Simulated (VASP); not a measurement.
# Rb2Te2Pt (Immm) in VASP: single point with r2SCAN

Aim: the single point of Rb2Te2Pt with r2SCAN.

Program: VASP 6.6.1. These are calculated values, not measurements. Logs are shortened: lines on timing, memory, paths and dates and some standing lists are left out, and cuts for length are marked.

## (1) The cell of the first run

Symmetry: Immm, No. 71, orthorhombic system. Conventional cell: a = 4.022 Å, b = 8.204 Å, c = 10.752 Å, α = 90.00°, β = 90.00°, γ = 90.00°. Within 3.5 Å of Pt (site symmetry mmm) lie 4 Te at 2.66 Å. Rb (site symmetry mm2) has 6 Te at 3.65 to 3.78 Å and 4 Pt at 3.79 to 4.64 Å and 7 Rb at 4.02 to 4.69 Å within 4.8 Å. Within 3.5 Å of Te (site symmetry m2m) lie 2 Pt at 2.66 Å and 1 Te at 3.48 Å.

## (2) Single point, r2SCAN, collinear spin, zero start

Input file POSCAR:

```
Rb2Te2Pt
1.0
   -2.0107528800      4.1021413500      5.3761172000
    2.0107528800     -4.1021413500      5.3761172000
    2.0107528800      4.1021413500     -5.3761172000
Pt Rb Te
1 2 2
Direct
    0.0000000000      0.0000000000      0.0000000000
    0.7015046400      0.2015046400      0.5000000000
    0.2984953600      0.7984953600      0.5000000000
    0.2123537500      0.5000000000      0.7123537500
    0.7876462500      0.5000000000      0.2876462500
```

Input file INCAR.step1:

```
SYSTEM = Rb2Te2Pt
PREC     = Accurate       ! precision mode
ENCUT    = 520            ! plane-wave cutoff, eV
ISMEAR   = 0              ! smearing method
SIGMA    = 0.05           ! smearing width, eV
LREAL    = .FALSE.        ! projectors in reciprocal space
LASPH    = .TRUE.         ! aspherical terms in the spheres
NELM     = 150            ! most SCF steps
ISPIN    = 2              ! spin polarisation
MAGMOM   = 0 0 0 0 0      ! initial moments
LMAXMIX  = 4              ! l up to which the mixer works
NBANDS   = 32             ! bands
GGA      = PE             ! functional
ALGO     = Normal         ! electronic algorithm
EDIFF    = 1E-4           ! SCF threshold, eV
LWAVE    = .TRUE.         ! write WAVECAR
LCHARG   = .FALSE.        ! write CHGCAR
```

Input file INCAR.step2:

```
SYSTEM = Rb2Te2Pt
PREC     = Accurate       ! precision mode
ENCUT    = 520            ! plane-wave cutoff, eV
EDIFF    = 1E-6           ! SCF threshold, eV
ISMEAR   = 0              ! smearing method
SIGMA    = 0.05           ! smearing width, eV
LREAL    = .FALSE.        ! projectors in reciprocal space
LASPH    = .TRUE.         ! aspherical terms in the spheres
NELM     = 150            ! most SCF steps
ALGO     = Normal         ! electronic algorithm
ISIF     = 2              ! what is computed and relaxed
LWAVE    = .FALSE.        ! write WAVECAR
LCHARG   = .FALSE.        ! write CHGCAR
ISPIN    = 2              ! spin polarisation
MAGMOM   = 0 0 0 0 0      ! initial moments
LORBIT   = 11             ! projections on sites
LMAXMIX  = 4              ! l up to which the mixer works
METAGGA  = R2SCAN         ! meta-GGA
LMIXTAU  = .TRUE.       
NBANDS   = 32             ! bands
ISTART   = 1
```

Input file KPOINTS:

```
regular mesh
0
G
  5 5 5
  0 0 0
```

Potentials or basis: VASP PAW PBE potentials, release 64 (Pt, Rb_sv, Te).

On the command line:

```bash
> cat potpaw_PBE.64/Pt/POTCAR potpaw_PBE.64/Rb_sv/POTCAR potpaw_PBE.64/Te/POTCAR > POTCAR
> cp INCAR.step1 INCAR
> mpirun -np 1 vasp_std > vasp.out
> cp INCAR.step2 INCAR
> mpirun -np 1 vasp_std > vasp.out
```

OUTCAR:

```text
SYSTEM = Rb2Te2Pt
   PREC = Accurate
   ENCUT = 520
   EDIFF = 1E-6
   ISMEAR = 0
   LREAL = .FALSE.
   LASPH = .TRUE.
   NELM = 150
   ISIF = 2
   ISPIN = 2
   LORBIT = 11
   METAGGA = R2SCAN
   ISTART = 1

 ion  position               nearest neighbor table
   1  0.000  0.000  0.000-   4 2.66   5 2.66   4 2.66   5 2.66   3 3.79   2 3.79   2 3.79   3 3.79
                             2 4.64   2 4.64   3 4.64   3 4.64
   2  0.702  0.202  0.500-   5 3.65   4 3.65   4 3.78   5 3.78   5 3.78   4 3.78   1 3.79   1 3.79
                             3 4.33   1 4.64   1 4.64   3 4.69   3 4.69   3 4.69   3 4.69
   3  0.298  0.798  0.500-   4 3.65   5 3.65   5 3.78   4 3.78   4 3.78   5 3.78   1 3.79   1 3.79
                             2 4.33   1 4.64   1 4.64   2 4.69   2 4.69   2 4.69   2 4.69
   4  0.212  0.500  0.712-   1 2.66   1 2.66   5 3.48   3 3.65   2 3.65   2 3.78   3 3.78   3 3.78
                             2 3.78
   5  0.788  0.500  0.288-   1 2.66   1 2.66   4 3.48   2 3.65   3 3.65   3 3.78   2 3.78   2 3.78
                             3 3.78

  LATTYP: Found a body centered orthorhombic cell.
 ALAT       =     4.0215057600
 B/A-ratio  =     2.0401021880
 C/A-ratio  =     2.6736837000

  Lattice vectors:

 A1 = (  -2.0107528800,   4.1021413500,   5.3761172000)
 A2 = (   2.0107528800,  -4.1021413500,   5.3761172000)
 A3 = (   2.0107528800,   4.1021413500,  -5.3761172000)

Analysis of symmetry for initial positions (statically):
=====================================================================
 Subroutine PRICEL returns:
 Original cell was already a primitive cell.

 Routine SETGRP: Setting up the symmetry group for a
 body centered orthorhombic supercell.

 Subroutine GETGRP returns: Found  8 space group operations
 (whereof  8 operations were pure point group operations)
 out of a pool of  8 trial point group operations.

The static configuration has the point symmetry D_2h.

Analysis of symmetry for dynamics (positions and initial velocities):
=====================================================================
 Subroutine PRICEL returns:
 Original cell was already a primitive cell.

 Routine SETGRP: Setting up the symmetry group for a
 body centered orthorhombic supercell.

 Subroutine GETGRP returns: Found  8 space group operations
 (whereof  8 operations were pure point group operations)
 out of a pool of  8 trial point group operations.

The dynamic configuration has the point symmetry D_2h.

Analysis of structural, dynamic, and magnetic symmetry:
=====================================================================
 Subroutine PRICEL returns:
 Original cell was already a primitive cell.

 Routine SETGRP: Setting up the symmetry group for a
 body centered orthorhombic supercell.

 Subroutine GETGRP returns: Found  8 space group operations
 (whereof  8 operations were pure point group operations)
 out of a pool of  8 trial point group operations.

The overall configuration has the point symmetry D_2h.

 Subroutine INISYM returns: Found  8 space group operations
 (whereof  8 operations are pure point group operations),
 and found     1 'primitive' translations

----------------------------------------------------------------------------------------

                                     Primitive cell

  volume of cell :     177.3773

  direct lattice vectors                    reciprocal lattice vectors
    -2.010752880  4.102141350  5.376117200     0.000000000  0.121887560  0.093003925
     2.010752880 -4.102141350  5.376117200     0.248663078  0.000000000  0.093003925
     2.010752880  4.102141350 -5.376117200     0.248663078  0.121887560  0.000000000

  length of vectors
     7.055021400  7.055021400  7.055021400     0.153317668  0.265486452  0.276929420

  position of ions in fractional coordinates (direct lattice)
     0.000000000  0.000000000  0.000000000
     0.701504640  0.201504640  0.500000000
     0.298495360  0.798495360  0.500000000
     0.212353750  0.500000000  0.712353750
     0.787646250  0.500000000  0.287646250

  ion indices of the primitive-cell ions
   primitive index   ion index
                 1           1
                 2           2
                 3           3
                 4           4
                 5           5

[... 53 lines left out ...]
   k-points           NKPTS =     27   k-points in BZ     NKDIM =     27   number of bands    NBANDS=     32
   number of dos      NEDOS =    301   number of ions     NIONS =      5
   total plane-waves  NPLWV = 157464
   dimension x,y,z NGX =    54 NGY =   54 NGZ =   54
   dimension x,y,z NGXF=   108 NGYF=  108 NGZF=  108
   ions per type =               1   2   2
   NGX,Y,Z   is equivalent  to a cutoff of  12.72, 12.72, 12.72 a.u.
   NGXF,Y,Z  is equivalent  to a cutoff of  25.45, 25.45, 25.45 a.u.
 SYSTEM =  Rb2Te2Pt
   PREC   = accura    normal or accurate (medium, high low for compatibility)
   ISTART =      1    job   : 0-new  1-cont  2-samecut
   ICHARG =      0    charge: 1-file 2-atom 10-const
   ISPIN  =      2    spin polarized calculation?
   LNONCOLLINEAR =      F non collinear calculations
   LSORBIT =      F    spin-orbit coupling
   LASPH  =      T    aspherical Exc in radial PAW
   ENCUT  =  520.0 eV  38.22 Ry    6.18 a.u.  13.12 13.12 13.12*2*pi/ulx,y,z
   NELM   =    150;   NELMIN=  2; NELMDL=  0     # of ELM steps
   EDIFF  = 0.1E-05   stopping-criterion for ELM
   LREAL  =      F    real-space projection
   EDIFFG = 0.1E-04   stopping-criterion for IOM
   NSW    =      0    number of steps for IOM
   IBRION =     -1    ionic relax: 0-MD 1-quasi-New 2-CG
   NFREE  =      0    steps in history (QN), initial steepest desc. (CG)
   ISIF   =      2    stress and relaxation
   ISYM   =      2    0-nonsym 1-usesym 2-fastsym
   POTIM  = 0.5000    time-step for ionic-motion
   TEBEG  =    0.0;   TEEND  =   0.0 temperature during run
   PSTRESS=    0.0 pullay stress
   NELECT =      40.0000    total number of electrons
   NUPDOWN=      -1.0000    fix difference up-down
   EMIN   =  10.00;   EMAX   =-10.00  energy-range for DOS
   EFERMI =   0.00;   METHOD = LEGACY
   ISMEAR =     0;   SIGMA  =   0.05  broadening in eV -4-tet -1-fermi 0-gaus
   EFERMI_NEDOS =   21; number of points for ismear=-14 and -15
   IALGO  =     38    algorithm
   IMIX   =      4    mixing-type and parameters
     AMIX     =   0.40;   BMIX     =  1.00
     AMIX_MAG =   1.60;   BMIX_MAG =  1.00
  volume/ion in A,a.u.               =      35.48       239.40
  Fermi-wavevector in a.u.,A,eV,Ry     =   0.996465  1.883046 13.509809  0.992943
  Thomas-Fermi vector in A             =   2.128555
   LORBIT       =     11    0 simple, 1 ext, 2 COOP (PROOUT), +10 PAW based schemes
   METAGGA = R2SCAN    functional components
   LHFCALC =     F    Hartree Fock is set to
   AEXX    =    0.0000 exact exchange contribution
   IVDW    =     0    specifies the selected vdW correction
   LEPSILON=     F    determine dielectric tensor
   LRPA    =     F    only Hartree local field effects (RPA)
 spin polarized calculation
 Gauss-broadening in eV      SIGMA  =   0.05
  energy-cutoff  :      520.00
  volume of cell :      177.38
 maximum number of plane-waves:      4802
 NGX is ok and might be reduce to    54
   NGX = 27   NGY = 27   NGZ = 27

 number of electron      40.0000001 magnetization      -0.0000000

 number of electron      40.0000001 magnetization       0.0000000

 Free energy of the ion-electron system (eV)
  ---------------------------------------------------
  ext. energy  EPLUGINS =         0.00000000
  ---------------------------------------------------
  free energy    TOTEN  =      -134.98527104 eV

  energy without entropy =     -134.98527104  energy(sigma->0) =     -134.98527104

 E-fermi :   3.1180     XC(G=0):  -8.7976

 val. band max:        2.8496964551   @ k =  -0.4000  -0.4000   0.4000
 cond. band min:       4.1878993806   @ k =   0.4000  -0.4000   0.2000
 fundamental gap:      1.3382029255
 Fermi energy:         3.1180207508

 spin component 1

 k-point     1 :       0.0000    0.0000    0.0000
  band No.  band energies     occupation
      1     -25.2023      1.00000
      2     -25.1885      1.00000
      3      -8.9980      1.00000
      4      -8.8697      1.00000
      5      -8.7961      1.00000
      6      -8.7446      1.00000
[... 829 lines left out ...]
     31      10.4337      0.00000
     32      11.0533      0.00000

 [... further k-points ...]

 spin component 2

 k-point     1 :       0.0000    0.0000    0.0000
  band No.  band energies     occupation
      1     -25.2023      1.00000
      2     -25.1885      1.00000
      3      -8.9980      1.00000
      4      -8.8697      1.00000
      5      -8.7961      1.00000
      6      -8.7446      1.00000
[... 829 lines left out ...]
     31      10.4337      0.00000
     32      11.0533      0.00000

 [... further k-points ...]

------------------------ aborting loop because EDIFF is reached ----------------------------------------

  FORCE on cell =-STRESS in cart. coord.  units (eV):
  Direction    XX          YY          ZZ          XY          YZ          ZX
  --------------------------------------------------------------------------------------
  -------------------------------------------------------------------------------------
  Total       -0.0316741     -0.1204200      0.0027160     -0.0000000      0.0000000      0.0000000
  in kB       -0.2860991     -1.0877049      0.0245322     -0.0000000      0.0000000      0.0000000
  external PRESSURE =      -0.4497573 kB  Pullay stress =       0.0000000 kB

 VOLUME and BASIS-vectors are now :
 -----------------------------------------------------------------------------
  energy-cutoff  :      520.00
  volume of cell :      177.38
      direct lattice vectors                 reciprocal lattice vectors
    -2.010752880  4.102141350  5.376117200     0.000000000  0.121887560  0.093003925
     2.010752880 -4.102141350  5.376117200     0.248663078  0.000000000  0.093003925
     2.010752880  4.102141350 -5.376117200     0.248663078  0.121887560  0.000000000

 POSITION                                       TOTAL-FORCE (eV/Angst)
 -----------------------------------------------------------------------------------
      0.00000      0.00000      0.00000        -0.000000     -0.000000     -0.000000
      0.00000      4.10214      2.16663        -0.000000     -0.000000      0.009586
      2.01075      0.00000      3.20949         0.000000      0.000000     -0.009586
      2.01075      1.74221      0.00000        -0.000000      0.003513     -0.000000
      0.00000      2.35993      5.37612         0.000000     -0.003513     -0.000000
 -----------------------------------------------------------------------------------
    total drift:                               -0.000000      0.000000     -0.000000

  FREE ENERGIE OF THE ION-ELECTRON SYSTEM (eV)
  ---------------------------------------------------
  free  energy   TOTEN  =      -134.9852710389 eV

  energy  without entropy=     -134.9852710389  energy(sigma->0) =     -134.98527104

 total charge

# of ion       s       p       d       tot
------------------------------------------
    1        0.654   0.467   8.167   9.288
    2        1.945   5.400   0.027   7.372
    3        1.945   5.400   0.027   7.372
    4        1.349   2.069   0.039   3.456
    5        1.349   2.069   0.039   3.456
--------------------------------------------------
tot          7.240  15.405   8.298  30.944

 magnetization (x)

# of ion       s       p       d       tot
------------------------------------------
    1        0.000  -0.000   0.000   0.000
    2        0.000  -0.000   0.000   0.000
    3        0.000  -0.000   0.000   0.000
    4        0.000   0.000  -0.000   0.000
    5        0.000   0.000  -0.000   0.000
--------------------------------------------------
tot          0.000   0.000   0.000   0.000
```

Run time: 24 min. Hardware: 1 thread of Intel Xeon Platinum 8488C (Sapphire Rapids), shared host; peak memory 0.71 GiB.

What came out:

```
Free energy                                           : -134.9853 eV
Pressure                                              : 0.0 GPa
Largest force                                         : 0.010 eV/Å
Band gap on the k mesh                                : 1.34 eV (least direct gap 1.70 eV)
Net moment                                            : 0.00 μB per cell
Valence electrons inside the program's atomic spheres : Pt 9.29; Rb 7.37; Te 3.46
```

Forces on the atoms (eV/Å):
```
Pt   0.000  0.000  0.000
Rb   0.000  0.000  0.010
Rb   0.000  0.000 -0.010
Te   0.000  0.004  0.000
Te   0.000 -0.004  0.000
```

Levels at points of the mesh, in eV from the valence-band top:
Spin up:
```tsv
k point	band 17	band 18	band 19	band 20	band 21	band 22	band 23	band 24
(0.00, 0.00, 0.00)	-1.58	-0.77	-0.24	-0.01	2.50	2.57	2.74	3.61
```
Spin down:
```tsv
k point	band 18	band 19	band 20	band 21	band 22	band 23
(0.00, 0.00, 0.00)	-0.77	-0.24	-0.01	2.50	2.57	2.74
```

Caveat: the PAW data sets were made with another functional, which shifts forces and pressure a little; spin-orbit coupling is left out, which moves the levels of the heavy elements. A k mesh can miss the band edges.
